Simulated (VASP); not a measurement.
# Rb2CdSe2O6: structure and properties in VASP, part 2 of 2

Wanted: the relaxed cell of Rb2CdSe2O6 and its properties. The start is a cell from a database of measured crystal structures.

VASP 6.6.1; vdW-DF-cx; plane waves and PAW (Cd, Rb_sv, Se, O).

So far, gap on the k-mesh (eV): step 2 (relaxing cell and atoms (vdW-DF-cx)) 3.83; step 5 (density of states (vdW-DF-cx)) 3.83.

### Step 6. Core levels (vdW-DF-cx)

Core levels shift with the potential at each site, so they tell like atoms on unlike sites apart.

File INCAR:

```
SYSTEM = Rb2CdSe2O6
PREC = Accurate
ENCUT = 520
EDIFF = 1E-06
NELM = 100
ISMEAR = 0
SIGMA = 0.05
LREAL = .FALSE.
ALGO = Normal
GGA = CX
AGGAC = 0
LUSE_VDW = .TRUE.
LASPH = .TRUE.
NBANDS = 50
LORBIT = 11
LWAVE = .FALSE.
LCHARG = .FALSE.
KPAR = 4
ICORELEVEL = 1
```

File POSCAR:

```
Rb2CdSe2O6
1.0
    2.8862060036      1.6663518132      6.5341279690
   -2.8862060036      1.6663518132      6.5341279690
    0.0000000000     -3.3327036263      6.5341279690
Cd Rb Se O
1 2 2 6
Direct
    0.0000000000      0.0000000000      0.0000000000
    0.1974833440      0.1974833440      0.1974833440
    0.8025166560      0.8025166560      0.8025166560
    0.3732106854      0.3732106854      0.3732106854
    0.6267893146      0.6267893146      0.6267893146
    0.2549577843      0.2549577843      0.7228824993
    0.7228824993      0.2549577843      0.2549577843
    0.2549577843      0.7228824993      0.2549577843
    0.2771175007      0.7450422157      0.7450422157
    0.7450422157      0.7450422157      0.2771175007
    0.7450422157      0.2771175007      0.7450422157
```

File KPOINTS:

```
Automatic mesh
0
Gamma
6 6 6
0 0 0
```

Potentials, in the order of the species: Cd, Rb_sv, Se and O (PBE family, release 64).

The run is started by

```
$ mpirun -np 4 vasp_std
```

The job ended after 4.1 min (4 MPI ranks of AMD EPYC 9R45, shared host; peak memory 5.7 GiB).

These are scalar-relativistic Kohn-Sham levels of the ground state, with no core hole, so they are not binding energies.

This step gave:

```yaml
scf_cycles: 16
bands: 50
irreducible_k_points: 32
fermi_energy: 0.6781 eV
pressure: 0.008786 GPa
valence_top_at_k: -0.3333, 0.3333, 0
gap_on_the_k_mesh: 3.829 eV
```

Kohn-Sham core levels. Core levels, by row:

| atom | shell | level below the valence-band top (eV) |
| --- | --- | --- |
| Cd1 | 1s | 26513 |
| Cd1 | 2s | 3930 |
| Cd1 | 2p | 3525 |
| Cd1 | 3s | 727.1 |
| Cd1 | 3p | 594.4 |
| Cd1 | 3d | 386.8 |
| Cd1 | 4s | 99.46 |
| Cd1 | 4p | 60.55 |
| Rb2 | 1s | 15024 |
| Rb2 | 2s | 2000 |
| Rb2 | 2p | 1772 |
| Rb2 | 3s | 290 |
| Rb2 | 3p | 216.9 |
| Rb2 | 3d | 96.04 |
| Rb3 | 1s | 15024 |
| Rb3 | 2s | 2000 |
| Rb3 | 2p | 1772 |
| Rb3 | 3s | 290 |
| Rb3 | 3p | 216.9 |
| Rb3 | 3d | 96.04 |
| Se4 | 1s | 12498 |
| Se4 | 2s | 1602 |
| Se4 | 2p | 1408 |
| Se4 | 3s | 208.5 |
| Se4 | 3p | 147.9 |
| Se4 | 3d | 48.11 |
| Se5 | 1s | 12498 |
| Se5 | 2s | 1602 |
| Se5 | 2p | 1408 |
| Se5 | 3s | 208.5 |
| Se5 | 3p | 147.9 |
| Se5 | 3d | 48.11 |
| O6 | 1s | 504.1 |
| O7 | 1s | 504.1 |
| O8 | 1s | 504.1 |
| O9 | 1s | 504.1 |
| O10 | 1s | 504.1 |
| O11 | 1s | 504.1 |

Atoms of one element give levels within 0.1 eV of each other.

### Step 7. Volume scan with vdW-DF-cx, volume scale 0.94

An equation of state needs energies on both sides of the minimum, all on one mesh and cutoff.

INCAR: that of step 6 with these lines changed.

```diff
@@ -18,2 +18,2 @@
 KPAR = 4
-ICORELEVEL = 1
+ISIF = 2
```

POSCAR: that of step 6 with these lines changed.

```diff
@@ -2,5 +2,5 @@
 1.0
-    2.8862060036      1.6663518132      6.5341279690
-   -2.8862060036      1.6663518132      6.5341279690
-    0.0000000000     -3.3327036263      6.5341279690
+    2.8272873080      1.6323350884      6.4007409910
+   -2.8272873080      1.6323350884      6.4007409910
+    0.0000000000     -3.2646701768      6.4007409910
 Cd Rb Se O
```

KPOINTS is that of step 6.

The run is started by

```
$ mpirun -np 4 vasp_std
```

Elapsed: 3.5 min, on 4 MPI ranks; peak memory 5 GiB; 14 min of CPU time.

The scan keeps the cell's shape and the fractional positions fixed.

This step gave:

* free energy (TOTEN): -33.40 eV
* Fermi energy: 1.083 eV
* pressure: 6.135 GPa
* gap on the k-mesh: 4.209 eV
* least direct gap on the k-mesh: 4.371 eV

Force by atom:

| atom | x (eV/Å) | y (eV/Å) | z (eV/Å) | size |
| --- | --- | --- | --- | --- |
| Cd1 | 0.00 | 0.00 | 0.00 | 0.00 |
| Rb2 | 0.00 | 0.00 | 0.00 | 0.00 |
| Rb3 | 0.00 | 0.00 | 0.00 | 0.00 |
| Se4 | 0.00 | 0.00 | -1.33 | 1.33 |
| Se5 | 0.00 | 0.00 | 1.33 | 1.33 |
| O6 | 0.00 | -0.77 | 0.58 | 0.96 |
| O7 | 0.66 | 0.38 | 0.58 | 0.96 |
| O8 | -0.66 | 0.38 | 0.58 | 0.96 |
| O9 | -0.66 | -0.38 | -0.58 | 0.96 |
| O10 | 0.00 | 0.77 | -0.58 | 0.96 |
| O11 | 0.66 | -0.38 | -0.58 | 0.96 |

The pressure here is 6.14 GPa.

### Step 8. Volume scan with vdW-DF-cx, volume scale 0.96

INCAR is that of step 7.

POSCAR: that of step 7 with these lines changed.

```diff
@@ -2,5 +2,5 @@
 1.0
-    2.8272873080      1.6323350884      6.4007409910
-   -2.8272873080      1.6323350884      6.4007409910
-    0.0000000000     -3.2646701768      6.4007409910
+    2.8471984380      1.6438307847      6.4458181169
+   -2.8471984380      1.6438307847      6.4458181169
+    0.0000000000     -3.2876615693      6.4458181169
 Cd Rb Se O
```

KPOINTS is that of step 7.

The run is started by

```
$ mpirun -np 4 vasp_std
```

Run time: 3.5 min. Hardware: 4 MPI ranks; peak memory 5.3 GiB; 14 min of CPU time.

This step gave:

```
free energy (TOTEN)            : -33.53 eV
Fermi energy                   : 0.9715 eV
pressure                       : 3.858 GPa
gap on the k-mesh              : 4.078 eV
least direct gap on the k-mesh : 4.244 eV
```

Force by atom:

| atom | x (eV/Å) | y (eV/Å) | z (eV/Å) | size |
| --- | --- | --- | --- | --- |
| Cd1 | 0.000 | 0.000 | 0.000 | 0.000 |
| Rb2 | 0.000 | 0.000 | 0.000 | 0.000 |
| Rb3 | 0.000 | 0.000 | 0.000 | 0.000 |
| Se4 | 0.000 | 0.000 | -0.855 | 0.855 |
| Se5 | 0.000 | 0.000 | 0.855 | 0.855 |
| O6 | 0.000 | -0.494 | 0.373 | 0.619 |
| O7 | 0.428 | 0.247 | 0.373 | 0.619 |
| O8 | -0.428 | 0.247 | 0.373 | 0.619 |
| O9 | -0.428 | -0.247 | -0.373 | 0.619 |
| O10 | 0.000 | 0.494 | -0.373 | 0.619 |
| O11 | 0.428 | -0.247 | -0.373 | 0.619 |

The pressure falls from 6.14 to 3.86 GPa.

The run ends at a pressure of 3.86 GPa, with forces up to 0.86 eV/Å.

### Step 9. Volume scan with vdW-DF-cx, volume scale 0.98

INCAR is that of step 8.

POSCAR: that of step 8 with these lines changed.

```diff
@@ -2,5 +2,5 @@
 1.0
-    2.8471984380      1.6438307847      6.4458181169
-   -2.8471984380      1.6438307847      6.4458181169
-    0.0000000000     -3.2876615693      6.4458181169
+    2.8668349098      1.6551679070      6.4902734398
+   -2.8668349098      1.6551679070      6.4902734398
+    0.0000000000     -3.3103358139      6.4902734398
 Cd Rb Se O
```

KPOINTS is that of step 8.

The run is started by

```
$ mpirun -np 4 vasp_std
```

Elapsed: 3.3 min, on 4 MPI ranks; peak memory 5.3 GiB.

The pressure falls from 3.86 to 1.82 GPa.

The run ends at a pressure of 1.82 GPa, with forces up to 0.41 eV/Å.

### Step 10. Volume scan with vdW-DF-cx, volume scale 1

INCAR is that of step 9.

POSCAR: that of step 9 with these lines changed.

```diff
@@ -2,5 +2,5 @@
 1.0
-    2.8668349098      1.6551679070      6.4902734398
-   -2.8668349098      1.6551679070      6.4902734398
-    0.0000000000     -3.3103358139      6.4902734398
+    2.8862060036      1.6663518132      6.5341279690
+   -2.8862060036      1.6663518132      6.5341279690
+    0.0000000000     -3.3327036263      6.5341279690
 Cd Rb Se O
```

KPOINTS is that of step 9.

The run is started by

```
$ mpirun -np 4 vasp_std
```

It took 3.5 min on 4 MPI ranks; peak memory 5.6 GiB; 14 min of CPU time.

The pressure falls from 1.82 to 0.01 GPa.

The run ends at a pressure of 0.01 GPa, with forces up to 0.0076 eV/Å.

### Step 11. Volume scan with vdW-DF-cx, volume scale 1.02

INCAR is that of step 10.

POSCAR: that of step 10 with these lines changed.

```diff
@@ -2,5 +2,5 @@
 1.0
-    2.8862060036      1.6663518132      6.5341279690
-   -2.8862060036      1.6663518132      6.5341279690
-    0.0000000000     -3.3327036263      6.5341279690
+    2.9053205077      1.6773875773      6.5774016008
+   -2.9053205077      1.6773875773      6.5774016008
+    0.0000000000     -3.3547751545      6.5774016008
 Cd Rb Se O
```

KPOINTS is that of step 10.

The run is started by

```
$ mpirun -np 4 vasp_std
```

It took 3.5 min on 4 MPI ranks; peak memory 5.6 GiB.

The pressure falls from 0.01 to -1.61 GPa.

The run ends at a pressure of -1.61 GPa, with forces up to 0.38 eV/Å.

### Step 12. Volume scan with vdW-DF-cx, volume scale 1.04

INCAR is that of step 11.

POSCAR: that of step 11 with these lines changed.

```diff
@@ -2,5 +2,5 @@
 1.0
-    2.9053205077      1.6773875773      6.5774016008
-   -2.9053205077      1.6773875773      6.5774016008
-    0.0000000000     -3.3547751545      6.5774016008
+    2.9241867539      1.6882800096      6.6201131976
+   -2.9241867539      1.6882800096      6.6201131976
+    0.0000000000     -3.3765600191      6.6201131976
 Cd Rb Se O
```

KPOINTS is that of step 11.

The run is started by

```
$ mpirun -np 4 vasp_std
```

It took 3.5 min on 4 MPI ranks; peak memory 5.5 GiB.

The pressure falls from -1.61 to -3.06 GPa.

The run ends at a pressure of -3.06 GPa, with forces up to 0.74 eV/Å.

### Step 13. Volume scan with vdW-DF-cx, volume scale 1.06

A prediction first. A parabola through the 6 pressures of evenly scaled cells so far, P = 0.00 -86.1 t +209 t² GPa with t = ln(V/V₁) and V₁ the volume at scale 1, gives -4.30 GPa at t = +0.0583.

INCAR is that of step 12.

POSCAR: that of step 12 with these lines changed.

```diff
@@ -2,5 +2,5 @@
 1.0
-    2.9241867539      1.6882800096      6.6201131976
-   -2.9241867539      1.6882800096      6.6201131976
-    0.0000000000     -3.3765600191      6.6201131976
+    2.9428126494      1.6990336754      6.6622806605
+   -2.9428126494      1.6990336754      6.6622806605
+    0.0000000000     -3.3980673507      6.6622806605
 Cd Rb Se O
```

KPOINTS is that of step 12.

The run is started by

```
$ mpirun -np 4 vasp_std
```

It took 3.6 min on 4 MPI ranks; peak memory 5.5 GiB; 14 min of CPU time.

The pressure falls from -3.06 to -4.35 GPa. The parabola predicted -4.30 GPa, +0.05 GPa off.

### Step 14. The series together

Times are for 4 MPI ranks of AMD EPYC 9R45, shared host. The series side by side:

| no. | volume scale | energy above the lowest point (meV/atom) | pressure (GPa) | gap on the k-mesh (eV) | time | memory (GiB) |
| --- | --- | --- | --- | --- | --- | --- |
| 1 | 0.94 | 19.52 | 6.135 | 4.209 | 3.5 min | 5.0 |
| 2 | 0.96 | 8.56 | 3.858 | 4.078 | 3.5 min | 5.3 |
| 3 | 0.98 | 2.22 | 1.824 | 3.952 | 3.3 min | 5.3 |
| 4 | 1 | 0 | 0.008786 | 3.829 | 3.5 min | 5.6 |
| 5 | 1.02 | 1.46 | -1.613 | 3.711 | 3.5 min | 5.6 |
| 6 | 1.04 | 6.21 | -3.056 | 3.596 | 3.5 min | 5.5 |
| 7 | 1.06 | 13.89 | -4.349 | 3.485 | 3.6 min | 5.5 |

### Step 15. Fit for vdW-DF-cx

This step: Birch-Murnaghan fit, vdW-DF-cx; plane waves and PAW (VASP 6.6.1).

No new run; the numbers come from the runs before.

Numbers from this step:

```
pressure derivative of the bulk modulus : 4.667
r.m.s. error of the fit                 : 1.08e-6 eV/atom
minimum inside the sampled range        : yes
bulk modulus                            : 85.23 GPa
equilibrium volume of the fit           : 17.17 Å³/atom
```

Table of energy above the fitted minimum by volume:

| volume (Å³/atom) | energy above the fitted minimum (eV/atom) |
| --- | --- |
| 16.113 | 0.0195 |
| 16.456 | 0.00857 |
| 16.798 | 0.00224 |
| 17.141 | 1.2e-5 |
| 17.484 | 0.00147 |
| 17.827 | 0.00622 |
| 18.170 | 0.0139 |

The fitted volume lies +0.17 % from the relaxed one. At a finite cutoff and mesh the minimum of the energy and the zero of the stress don't quite coincide, and the relaxation stops at a threshold. The atoms bear forces along the scan, since they were held; freeing them would lower the modulus.

### Step 16. What came out

```json
{
 "relaxed volume": "17.14 Å³/atom",
 "relaxed conventional cell a, b, c": "5.772, 5.772, 19.602 Å; angles 90.0, 90.0, 120.0°",
 "space group after relaxing, within 0.02 Å": "R-3m (No. 166)",
 "band gap": "3.83 eV, indirect (least direct gap of that run 3.96 eV)",
 "gap among the points of the DOS mesh alone, an upper bound": "3.83 eV",
 "shallowest level of the frozen cores": "Se4 3d, 48.1 eV deep",
 "bulk modulus from the fit": "85.2 GPa",
 "volume from the fit": "17.2 Å³/atom"
}
```

What this shows: With vdW-DF-cx, Rb2CdSe2O6 relaxes to 17.14 Å³/atom in space group R-3m (held by the symmetry of the run), has an indirect gap of 3.83 eV and has a bulk modulus of 85.2 GPa at fixed shape and positions, an upper bound. Against the listed cell the volume lies +0.4 % (a +0.4 %, c -0.3 %). Bands along the symmetry lines (vdW-DF-cx): The path shows an indirect gap of 3.83 eV (valence top at X, conduction bottom at Γ). The least direct gap is 3.96 eV. Semilocal functionals usually underestimate gaps. Spin-orbit coupling is left out; it would split some degenerate bands. No search among competing phases was made, and a listed structure need not be the one stable at ambient conditions. All values are for a static lattice at zero temperature.

[Lines on the potential files, build, host, timing and source positions are cut from VASP's logs without a mark.]

[Logs are printed without paths, hosts, clocks, repeated set-up lines and the standing remarks that a program may print on its own settings, such as how far it seeks lower states.]

[Hosts, paths, dates, database ids (printed as entryN), source tags and the programs' standing remarks are cut or masked in the printed files.]

[A measured line is paired with the nearest computed mode of its activity, which favours agreement.]

[In band tables of VASP the shares of atoms and orbitals are scaled to a sum of 1 inside the atoms' spheres.]
